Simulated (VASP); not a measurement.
NaCd4As4, 9 atoms in the cell. The cell holds a slab with vacuum, 9 atoms: a = 4.455 Å, b = 4.455 Å, c = 26.227 Å, α = 90.00°, β = 90.00°, γ = 120.00°. 

| Property | Result |
| --- | --- |
| Program | VASP 6.6.1 |
| Task | relaxation of the atoms |
| Functional | RPBE |
| Dispersion | D3(BJ) |
| Potentials or basis | VASP PAW PBE potentials, release 64 (As, Cd, Na_pv) |
| Cutoff | 520 eV |
| k mesh | 5 × 5 × 1 |
| Occupations | fermi-dirac, width 0.05 eV |
| Spin | no spin polarisation |
| Dipole correction | yes |
| Atoms held fixed (from 0) | [0, 4, 5, 1] |
| Further INCAR settings | ALGO = Normal; EDIFF = 1e-07; IBRION = 2; EDIFFG = -0.01; NSW = 40 |

Potentials or basis: VASP PAW PBE potentials, release 64 (As, Cd, Na_pv).

The run is started by

```sh
$ cat potpaw_PBE.64/As/POTCAR potpaw_PBE.64/Cd/POTCAR potpaw_PBE.64/Na_pv/POTCAR > POTCAR
$ mpirun -np 1 vasp_std > vasp.out
```

Hardware: 1 thread of Intel(R) Xeon(R) 6975P-C (Granite Rapids), on a shared host.

Question: Estimate the wall time of this run.

Answer: Run time: 48 min on 1 thread of Intel(R) Xeon(R) 6975P-C (Granite Rapids), on a shared host, peak memory 0.67 GiB. Counts: scf iterations 531, k points 5, ion steps 34.
